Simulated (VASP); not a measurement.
# TiOs (Pm-3m) in VASP: further runs

TiOs is run at these levels: r2SCAN; tasks: single point.

All numbers are computed with VASP 6.6.1; they aren't measurements. Logs are shortened: lines on timing, memory, paths and dates and some standing lists are left out, and cuts for length are marked.

## Step 1: The cell of the first run

It takes space group Pm-3m (No. 221, cubic). Conventional cell: a = 3.111 Å, b = 3.111 Å, c = 3.111 Å, α = 90.00°, β = 90.00°, γ = 90.00°. Ti (site symmetry m-3m) has 8 Os at 2.69 Å and 6 Ti at 3.11 Å within 3.6 Å. Within 3.6 Å of Os (site symmetry m-3m) lie 8 Ti at 2.69 Å and 6 Os at 3.11 Å.

## Step 2: Single point, r2SCAN (15.06 Å³/atom)

POSCAR

```
TiOs
1.0
    3.1114284520      0.0000000000      0.0000000000
    0.0000000000      3.1114284520      0.0000000000
    0.0000000000      0.0000000000      3.1114284520
Ti Os
1 1
Direct
    0.5000000000      0.5000000000      0.5000000000
    0.0000000000      0.0000000000      0.0000000000
```

INCAR.step1

```
ALGO = Normal
EDIFF = 1E-4
ENCUT = 520
GGA = PE
ISMEAR = 0
LASPH = True
LCHARG = False
LREAL = False
LWAVE = True
NBANDS = 17
NELM = 100
PREC = Accurate
SIGMA = 0.1
```

INCAR.step2

```
ALGO = Normal
EDIFF = 1E-7
ENCUT = 520
ISIF = 2
ISMEAR = 0
ISTART = 1
LASPH = True
LCHARG = True
LELF = True
LMIXTAU = True
LREAL = False
LVHAR = True
LWAVE = False
METAGGA = R2SCAN
NBANDS = 17
NELM = 100
PREC = Accurate
SIGMA = 0.1
```

KPOINTS

```
k-points
0
Gamma
  14 14 14
```

Potentials or basis: VASP PAW PBE potentials, release 64 (Ti_sv, Os).

Started as:

```bash
$ cat potpaw_PBE.64/Ti_sv/POTCAR potpaw_PBE.64/Os/POTCAR > POTCAR
$ cp INCAR.step1 INCAR
$ mpirun -np 1 vasp_std > vasp.out
$ cp INCAR.step2 INCAR
$ mpirun -np 1 vasp_std > vasp.out
```

OUTCAR:

```text
EDIFF = 1E-7
   ENCUT = 520
   ISIF = 2
   ISMEAR = 0
   ISTART = 1
   LASPH = True
   LREAL = False
   METAGGA = R2SCAN
   NELM = 100
   PREC = Accurate

 ion  position               nearest neighbor table
   1  0.500  0.500  0.500-   2 2.69   2 2.69   2 2.69   2 2.69   2 2.69   2 2.69   2 2.69   2 2.69

   2  0.000  0.000  0.000-   1 2.69   1 2.69   1 2.69   1 2.69   1 2.69   1 2.69   1 2.69   1 2.69

  LATTYP: Found a simple cubic cell.
 ALAT       =     3.1114284520

  Lattice vectors:

 A1 = (   3.1114284520,   0.0000000000,   0.0000000000)
 A2 = (   0.0000000000,   3.1114284520,   0.0000000000)
 A3 = (   0.0000000000,   0.0000000000,   3.1114284520)

Analysis of symmetry for initial positions (statically):
=====================================================================
 Subroutine PRICEL returns:
 Original cell was already a primitive cell.

 Routine SETGRP: Setting up the symmetry group for a
 simple cubic supercell.

 Subroutine GETGRP returns: Found 48 space group operations
 (whereof 48 operations were pure point group operations)
 out of a pool of 48 trial point group operations.

The static configuration has the point symmetry O_h .

Analysis of symmetry for dynamics (positions and initial velocities):
=====================================================================
 Subroutine PRICEL returns:
 Original cell was already a primitive cell.

 Routine SETGRP: Setting up the symmetry group for a
 simple cubic supercell.

 Subroutine GETGRP returns: Found 48 space group operations
 (whereof 48 operations were pure point group operations)
 out of a pool of 48 trial point group operations.

The dynamic configuration has the point symmetry O_h .

 Subroutine INISYM returns: Found 48 space group operations
 (whereof 48 operations are pure point group operations),
 and found     1 'primitive' translations

----------------------------------------------------------------------------------------

                                     Primitive cell

  volume of cell :      30.1217

  direct lattice vectors                    reciprocal lattice vectors
     3.111428452  0.000000000  0.000000000     0.321395788  0.000000000  0.000000000
     0.000000000  3.111428452  0.000000000     0.000000000  0.321395788  0.000000000
     0.000000000  0.000000000  3.111428452     0.000000000  0.000000000  0.321395788

  length of vectors
     3.111428452  3.111428452  3.111428452     0.321395788  0.321395788  0.321395788

  position of ions in fractional coordinates (direct lattice)
     0.500000000  0.500000000  0.500000000
     0.000000000  0.000000000  0.000000000

  ion indices of the primitive-cell ions
   primitive index   ion index
                 1           1
                 2           2

----------------------------------------------------------------------------------------

 KPOINTS: k-points

Automatic generation of k-mesh.
 Grid dimensions read from file:
 generate k-points for:   14   14   14

 Generating k-lattice:

  Cartesian coordinates                     Fractional coordinates (reciprocal lattice)
     0.022956842  0.000000000  0.000000000     0.071428571  0.000000000  0.000000000
     0.000000000  0.022956842  0.000000000     0.000000000  0.071428571  0.000000000
     0.000000000  0.000000000  0.022956842     0.000000000  0.000000000  0.071428571

  Length of vectors
     0.022956842  0.022956842  0.022956842

  Shift w.r.t. Gamma in fractional coordinates (k-lattice)
     0.000000000  0.000000000  0.000000000

 Subroutine IBZKPT returns following result:
 ===========================================

 Found    120 irreducible k-points:

 Following reciprocal coordinates:
            Coordinates               Weight
  0.000000  0.000000  0.000000      1.000000
  0.071429  0.000000  0.000000      6.000000
  0.142857  0.000000  0.000000      6.000000
  0.214286  0.000000  0.000000      6.000000
  0.285714  0.000000  0.000000      6.000000
  0.357143  0.000000  0.000000      6.000000
[... 16 lines left out ...]
  0.285714  0.214286  0.000000     24.000000
  0.357143  0.214286  0.000000     24.000000
 [... further k-points ...]
   k-points           NKPTS =    120   k-points in BZ     NKDIM =    120   number of bands    NBANDS=     17
   number of dos      NEDOS =    301   number of ions     NIONS =      2
   total plane-waves  NPLWV =  13824
   dimension x,y,z NGX =    24 NGY =   24 NGZ =   24
   dimension x,y,z NGXF=    48 NGYF=   48 NGZF=   48
   ions per type =               1   1
   NGX,Y,Z   is equivalent  to a cutoff of  12.82, 12.82, 12.82 a.u.
   NGXF,Y,Z  is equivalent  to a cutoff of  25.65, 25.65, 25.65 a.u.
 SYSTEM =  unknown system
   PREC   = accura    normal or accurate (medium, high low for compatibility)
   ISTART =      1    job   : 0-new  1-cont  2-samecut
   ICHARG =      0    charge: 1-file 2-atom 10-const
   ISPIN  =      1    spin polarized calculation?
   LNONCOLLINEAR =      F non collinear calculations
   LSORBIT =      F    spin-orbit coupling
   LASPH  =      T    aspherical Exc in radial PAW
   ENCUT  =  520.0 eV  38.22 Ry    6.18 a.u.   5.79  5.79  5.79*2*pi/ulx,y,z
   NELM   =    100;   NELMIN=  2; NELMDL=  0     # of ELM steps
   EDIFF  = 0.1E-06   stopping-criterion for ELM
   LREAL  =      F    real-space projection
   EDIFFG = 0.1E-05   stopping-criterion for IOM
   NSW    =      0    number of steps for IOM
   IBRION =     -1    ionic relax: 0-MD 1-quasi-New 2-CG
   NFREE  =      0    steps in history (QN), initial steepest desc. (CG)
   ISIF   =      2    stress and relaxation
   ISYM   =      2    0-nonsym 1-usesym 2-fastsym
   POTIM  = 0.5000    time-step for ionic-motion
   TEBEG  =    0.0;   TEEND  =   0.0 temperature during run
   PSTRESS=    0.0 pullay stress
   NELECT =      20.0000    total number of electrons
   NUPDOWN=      -1.0000    fix difference up-down
   EMIN   =  10.00;   EMAX   =-10.00  energy-range for DOS
   EFERMI =   0.00;   METHOD = LEGACY
   ISMEAR =     0;   SIGMA  =   0.10  broadening in eV -4-tet -1-fermi 0-gaus
   EFERMI_NEDOS =   21; number of points for ismear=-14 and -15
   IALGO  =     38    algorithm
   IMIX   =      4    mixing-type and parameters
     AMIX     =   0.40;   BMIX     =  1.00
     AMIX_MAG =   1.60;   BMIX_MAG =  1.00
  volume/ion in A,a.u.               =      15.06       101.64
  Fermi-wavevector in a.u.,A,eV,Ry     =   1.428209  2.698923 27.752893  2.039780
  Thomas-Fermi vector in A             =   2.548295
   LORBIT       =      0    0 simple, 1 ext, 2 COOP (PROOUT), +10 PAW based schemes
   METAGGA = R2SCAN    functional components
   LHFCALC =     F    Hartree Fock is set to
   AEXX    =    0.0000 exact exchange contribution
   IVDW    =     0    specifies the selected vdW correction
   LEPSILON=     F    determine dielectric tensor
   LRPA    =     F    only Hartree local field effects (RPA)
 non-spin polarized calculation
 Gauss-broadening in eV      SIGMA  =   0.10
  energy-cutoff  :      520.00
  volume of cell :       30.12
 maximum number of plane-waves:       840
 NGX is ok and might be reduce to    24
   NGX = 11   NGY = 11   NGZ = 11

 number of electron      20.0000000 magnetization

 Free energy of the ion-electron system (eV)
  ---------------------------------------------------
  ext. energy  EPLUGINS =         0.00000000
  ---------------------------------------------------
  free energy    TOTEN  =       -67.60825598 eV

  energy without entropy =      -67.60683285  energy(sigma->0) =      -67.60754441

 E-fermi :   8.9144     XC(G=0): -14.0581

 val. band max:        8.8367450027   @ k =   0.4286   0.4286   0.0000
 cond. band min:       8.9158361775   @ k =   0.4286   0.0714   0.0714
 fundamental gap:      0.0790911749
 Fermi energy:         8.9143704328

 k-point     1 :       0.0000    0.0000    0.0000
  band No.  band energies     occupation
      1     -50.5373      2.00000
      2     -25.6299      2.00000
      3     -25.6299      2.00000
      4     -25.6299      2.00000
      5       0.1167      2.00000
      6       3.7350      2.00000
[... 9 lines left out ...]
     16      18.0532      0.00000
     17      18.0532      0.00000

 k-point     2 :       0.0714    0.0000    0.0000
  band No.  band energies     occupation
      1     -50.5362      2.00000
      2     -25.6412      2.00000
      3     -25.6296      2.00000
      4     -25.6296      2.00000
      5       0.2294      2.00000
      6       3.7893      2.00000
[... 9 lines left out ...]
     16      17.6317      0.00000
     17      18.4253      0.00000

 k-point     3 :       0.1429    0.0000    0.0000
  band No.  band energies     occupation
      1     -50.5330      2.00000
      2     -25.6728      2.00000
      3     -25.6287      2.00000
      4     -25.6287      2.00000
      5       0.5580      2.00000
      6       3.9496      2.00000
[... 9 lines left out ...]
     16      16.5961      0.00000
     17      19.3815      0.00000

 k-point     4 :       0.2143    0.0000    0.0000
  band No.  band energies     occupation
      1     -50.5283      2.00000
      2     -25.7182      2.00000
      3     -25.6274      2.00000
      4     -25.6274      2.00000
      5       1.0734      2.00000
      6       4.2067      2.00000
[... 9 lines left out ...]
     16      15.3274      0.00000
     17      20.6713      0.00000
[... 343 lines left out ...]
      1     -50.5205      2.00000
      2     -25.7190      2.00000
      3     -25.6988      2.00000
      4     -25.6224      2.00000
      5       1.8863      2.00000
      6       4.5368      2.00000
[... 9 lines left out ...]
     16      16.3732      0.00000
     17      18.3689      0.00000

 k-point    23 :       0.2857    0.2143    0.0000
  band No.  band energies     occupation
      1     -50.5160      2.00000
      2     -25.7569      2.00000
      3     -25.7016      2.00000
      4     -25.6195      2.00000
      5       2.3992      2.00000
      6       4.6604      2.00000
[... 9 lines left out ...]
     16      15.3245      0.00000
     17      18.9378      0.00000

 k-point    24 :       0.3571    0.2143    0.0000
  band No.  band energies     occupation
      1     -50.5119      2.00000
      2     -25.7971      2.00000
      3     -25.6981      2.00000
      4     -25.6169      2.00000
      5       2.9124      2.00000
      6       4.6981      2.00000
[... 9 lines left out ...]
     16      14.0536      0.00000
     17      19.7959      0.00000

 [... further k-points ...]
[... 5 lines left out ...]
  --------------------------------------------------------------------------------------
  -------------------------------------------------------------------------------------
  Total       -1.2496020     -1.2496020     -1.2496020     -0.0000000     -0.0000000     -0.0000000
  in kB      -66.4665019    -66.4665019    -66.4665019     -0.0000000     -0.0000000     -0.0000000
  external PRESSURE =     -66.4665019 kB  Pullay stress =       0.0000000 kB

 VOLUME and BASIS-vectors are now :
 -----------------------------------------------------------------------------
  energy-cutoff  :      520.00
  volume of cell :       30.12
      direct lattice vectors                 reciprocal lattice vectors
     3.111428452  0.000000000  0.000000000     0.321395788  0.000000000  0.000000000
     0.000000000  3.111428452  0.000000000     0.000000000  0.321395788  0.000000000
     0.000000000  0.000000000  3.111428452     0.000000000  0.000000000  0.321395788

 POSITION                                       TOTAL-FORCE (eV/Angst)
 -----------------------------------------------------------------------------------
      1.55571      1.55571      1.55571         0.000000      0.000000      0.000000
      0.00000      0.00000      0.00000         0.000000      0.000000      0.000000
 -----------------------------------------------------------------------------------
    total drift:                                0.000000      0.000000     -0.000000

  FREE ENERGIE OF THE ION-ELECTRON SYSTEM (eV)
  ---------------------------------------------------
  free  energy   TOTEN  =       -67.6082559826 eV

  energy  without entropy=      -67.6068328453  energy(sigma->0) =      -67.60754441
```

Wall time 59 s (1 thread of Intel Xeon 6975P-C (Granite Rapids), shared host); peak memory 0.19 GiB.

Results:

```yaml
Free_energy: -67.6083 eV
Pressure: -6.6 GPa
Band_gap_on_the_k_mesh: zero (bands 10 and 11 overlap by 1.12 eV)
```

Levels at points of the mesh, in eV from the Fermi level:
```csv
k point,band 6,band 7,band 8,band 9,band 10,band 11,band 12,band 13,band 14,band 15
"(0.00, 0.00, 0.00)",-5.18,-5.18,-1.35,-1.35,-1.35,2.07,2.07,3.66,3.66,3.66
"(0.50, 0.00, 0.00)",-3.53,-3.49,-1.73,-1.73,-0.65,-0.19,0.73,0.73,2.03,2.08
"(0.50, 0.50, 0.00)",-5.39,-3.20,-3.20,0.77,0.77,1.25,1.39,2.30,3.10,4.19
"(0.50, 0.50, 0.50)",-3.83,-3.83,-1.56,-1.56,-1.56,1.50,1.50,3.18,3.18,6.86
```

Caveat: the cell stands under tension; the PAW data sets were made with another functional, which shifts forces and pressure a little; spin-orbit coupling is left out, which moves the levels of the heavy elements.

## Step 3: Single point, r2SCAN (15.50 Å³/atom)

This run uses another cell than the first one, of 15.50 Å³/atom.

POSCAR

```
TiOs
1.0
    3.1413478687      0.0000000000      0.0000000000
    0.0000000000      3.1413478687      0.0000000000
    0.0000000000      0.0000000000      3.1413478687
Ti Os
1 1
Direct
    0.5000000000      0.5000000000      0.5000000000
    0.0000000000      0.0000000000      0.0000000000
```

INCAR.step1

```
SYSTEM = TiOs
PREC = Accurate
ENCUT = 520
ISMEAR = 0
SIGMA = 0.1
LREAL = .False.
LASPH = .True.
NELM = 60
NBANDS = 17
GGA = PE
ALGO = Normal
EDIFF = 1E-4
LWAVE = .True.
LCHARG = .False.
```

INCAR.step2

```
SYSTEM = TiOs
PREC = Accurate
ENCUT = 520
EDIFF = 1E-7
ISMEAR = 0
SIGMA = 0.1
LREAL = .False.
LASPH = .True.
NELM = 60
ALGO = Normal
ISIF = 2
LWAVE = .False.
LCHARG = .False.
METAGGA = R2SCAN
LMIXTAU = .True.
NBANDS = 17
ISTART = 1
```

KPOINTS

```
Automatic mesh
0
Gamma
  14 14 14
  0 0 0
```

Potentials or basis: VASP PAW PBE potentials, release 64 (Ti_sv, Os).

Started as:

```bash
$ cat potpaw_PBE.64/Ti_sv/POTCAR potpaw_PBE.64/Os/POTCAR > POTCAR
$ cp INCAR.step1 INCAR
$ mpirun -np 1 vasp_std > vasp.out
$ cp INCAR.step2 INCAR
$ mpirun -np 1 vasp_std > vasp.out
```

Wall time 60 s (1 thread of Intel Xeon 6975P-C (Granite Rapids), shared host); peak memory 0.19 GiB.

Results (log left out):

```yaml
Free_energy: -67.5545 eV
Pressure: -13.0 GPa
Band_gap_on_the_k_mesh: zero (bands 10 and 11 overlap by 1.01 eV)
```

Levels at points of the mesh, in eV from the Fermi level:
| k point | band 6 | band 7 | band 8 | band 9 | band 10 | band 11 | band 12 | band 13 | band 14 | band 15 |
| --- | --- | --- | --- | --- | --- | --- | --- | --- | --- | --- |
| (0.00, 0.00, 0.00) | -4.97 | -4.97 | -1.31 | -1.31 | -1.31 | 2.00 | 2.00 | 3.51 | 3.51 | 3.51 |
| (0.50, 0.00, 0.00) | -3.45 | -3.38 | -1.69 | -1.69 | -0.59 | -0.20 | 0.71 | 0.71 | 1.96 | 1.97 |
| (0.50, 0.50, 0.00) | -5.23 | -3.08 | -3.08 | 0.70 | 0.70 | 1.18 | 1.32 | 2.22 | 2.99 | 4.01 |
| (0.50, 0.50, 0.50) | -3.73 | -3.73 | -1.52 | -1.52 | -1.52 | 1.43 | 1.43 | 3.06 | 3.06 | 6.57 |

Caveat: the cell stands under tension; the PAW data sets were made with another functional, which shifts forces and pressure a little; spin-orbit coupling is left out, which moves the levels of the heavy elements.

## Step 4: Single point, r2SCAN (16.08 Å³/atom)

This run uses another cell than the first one, of 16.08 Å³/atom.

POSCAR

```
TiOs
1.0
    3.1803748141      0.0000000000      0.0000000000
    0.0000000000      3.1803748141      0.0000000000
    0.0000000000      0.0000000000      3.1803748141
Ti Os
1 1
Direct
    0.5000000000      0.5000000000      0.5000000000
    0.0000000000      0.0000000000      0.0000000000
```

INCAR.step1

```
ALGO = Normal ; EDIFF = 1E-4
ENCUT = 520 ; GGA = PE
ISMEAR = 0 ; LASPH = T
LCHARG = F ; LREAL = F
LWAVE = T ; NBANDS = 17
NELM = 80 ; PREC = Accurate
SIGMA = 0.1
```

INCAR.step2

```
ALGO = Normal ; EDIFF = 1E-6
ENCUT = 520 ; ISIF = 2
ISMEAR = 0 ; ISTART = 1
LASPH = T ; LCHARG = F
LMIXTAU = T ; LREAL = F
LWAVE = F ; METAGGA = R2SCAN
NBANDS = 17 ; NELM = 80
PREC = Accurate ; SIGMA = 0.1
```

KPOINTS

```
k-points
0
Gamma
  14 14 14
```

Started as:

```bash
$ cat potpaw_PBE.64/Ti_sv/POTCAR potpaw_PBE.64/Os/POTCAR > POTCAR
$ cp INCAR.step1 INCAR
$ mpirun -np 1 vasp_std > vasp.out
$ cp INCAR.step2 INCAR
$ mpirun -np 1 vasp_std > vasp.out
```

Run time: 52 s. Hardware: 1 thread of Intel Xeon 6975P-C (Granite Rapids), shared host; peak memory 0.2 GiB.

It converged, with:

| Property | Result |
| --- | --- |
| Free energy | -67.4332 eV |
| Pressure | -20.1 GPa |
| Band gap on the k mesh | zero (bands 10 and 11 overlap by 0.93 eV) |

Levels at points of the mesh, in eV from the Fermi level:
| k point | band 6 | band 7 | band 8 | band 9 | band 10 | band 11 | band 12 | band 13 | band 14 | band 15 |
| --- | --- | --- | --- | --- | --- | --- | --- | --- | --- | --- |
| (0.00, 0.00, 0.00) | -4.72 | -4.72 | -1.28 | -1.28 | -1.28 | 1.90 | 1.90 | 3.31 | 3.31 | 3.31 |
| (0.50, 0.00, 0.00) | -3.40 | -3.20 | -1.64 | -1.64 | -0.52 | -0.22 | 0.68 | 0.68 | 1.82 | 1.87 |
| (0.50, 0.50, 0.00) | -5.03 | -2.95 | -2.95 | 0.62 | 0.62 | 1.10 | 1.22 | 2.10 | 2.84 | 3.78 |
| (0.50, 0.50, 0.50) | -3.61 | -3.61 | -1.46 | -1.46 | -1.46 | 1.33 | 1.33 | 2.91 | 2.91 | 6.20 |

Caveat: the cell stands under tension; the PAW data sets were made with another functional, which shifts forces and pressure a little; spin-orbit coupling is left out, which moves the levels of the heavy elements.

## Step 5: Overview

```tsv
cell	gap on the mesh (eV)	pressure (GPa)
a = 3.111 Å, 2 atoms	none	-6.6
a = 3.141 Å, 2 atoms	none	-13.0
a = 3.180 Å, 2 atoms	none	-20.1
```

Alike in all rows: task single point; level r2SCAN; potentials or basis VASP PAW PBE potentials, release 64 (Ti_sv, Os); no spin polarisation; k mesh 14 × 14 × 14; cutoff (eV) 520; smearing gaussian 0.1 eV.

Caveats: the cell stands under tension; the PAW data sets were made with another functional, which shifts forces and pressure a little; spin-orbit coupling is left out, which moves the levels of the heavy elements.

Absolute energies hang on the potentials; compare differences alone.

The gap in the log of VASP goes by the Fermi energy; the results here count the filled bands.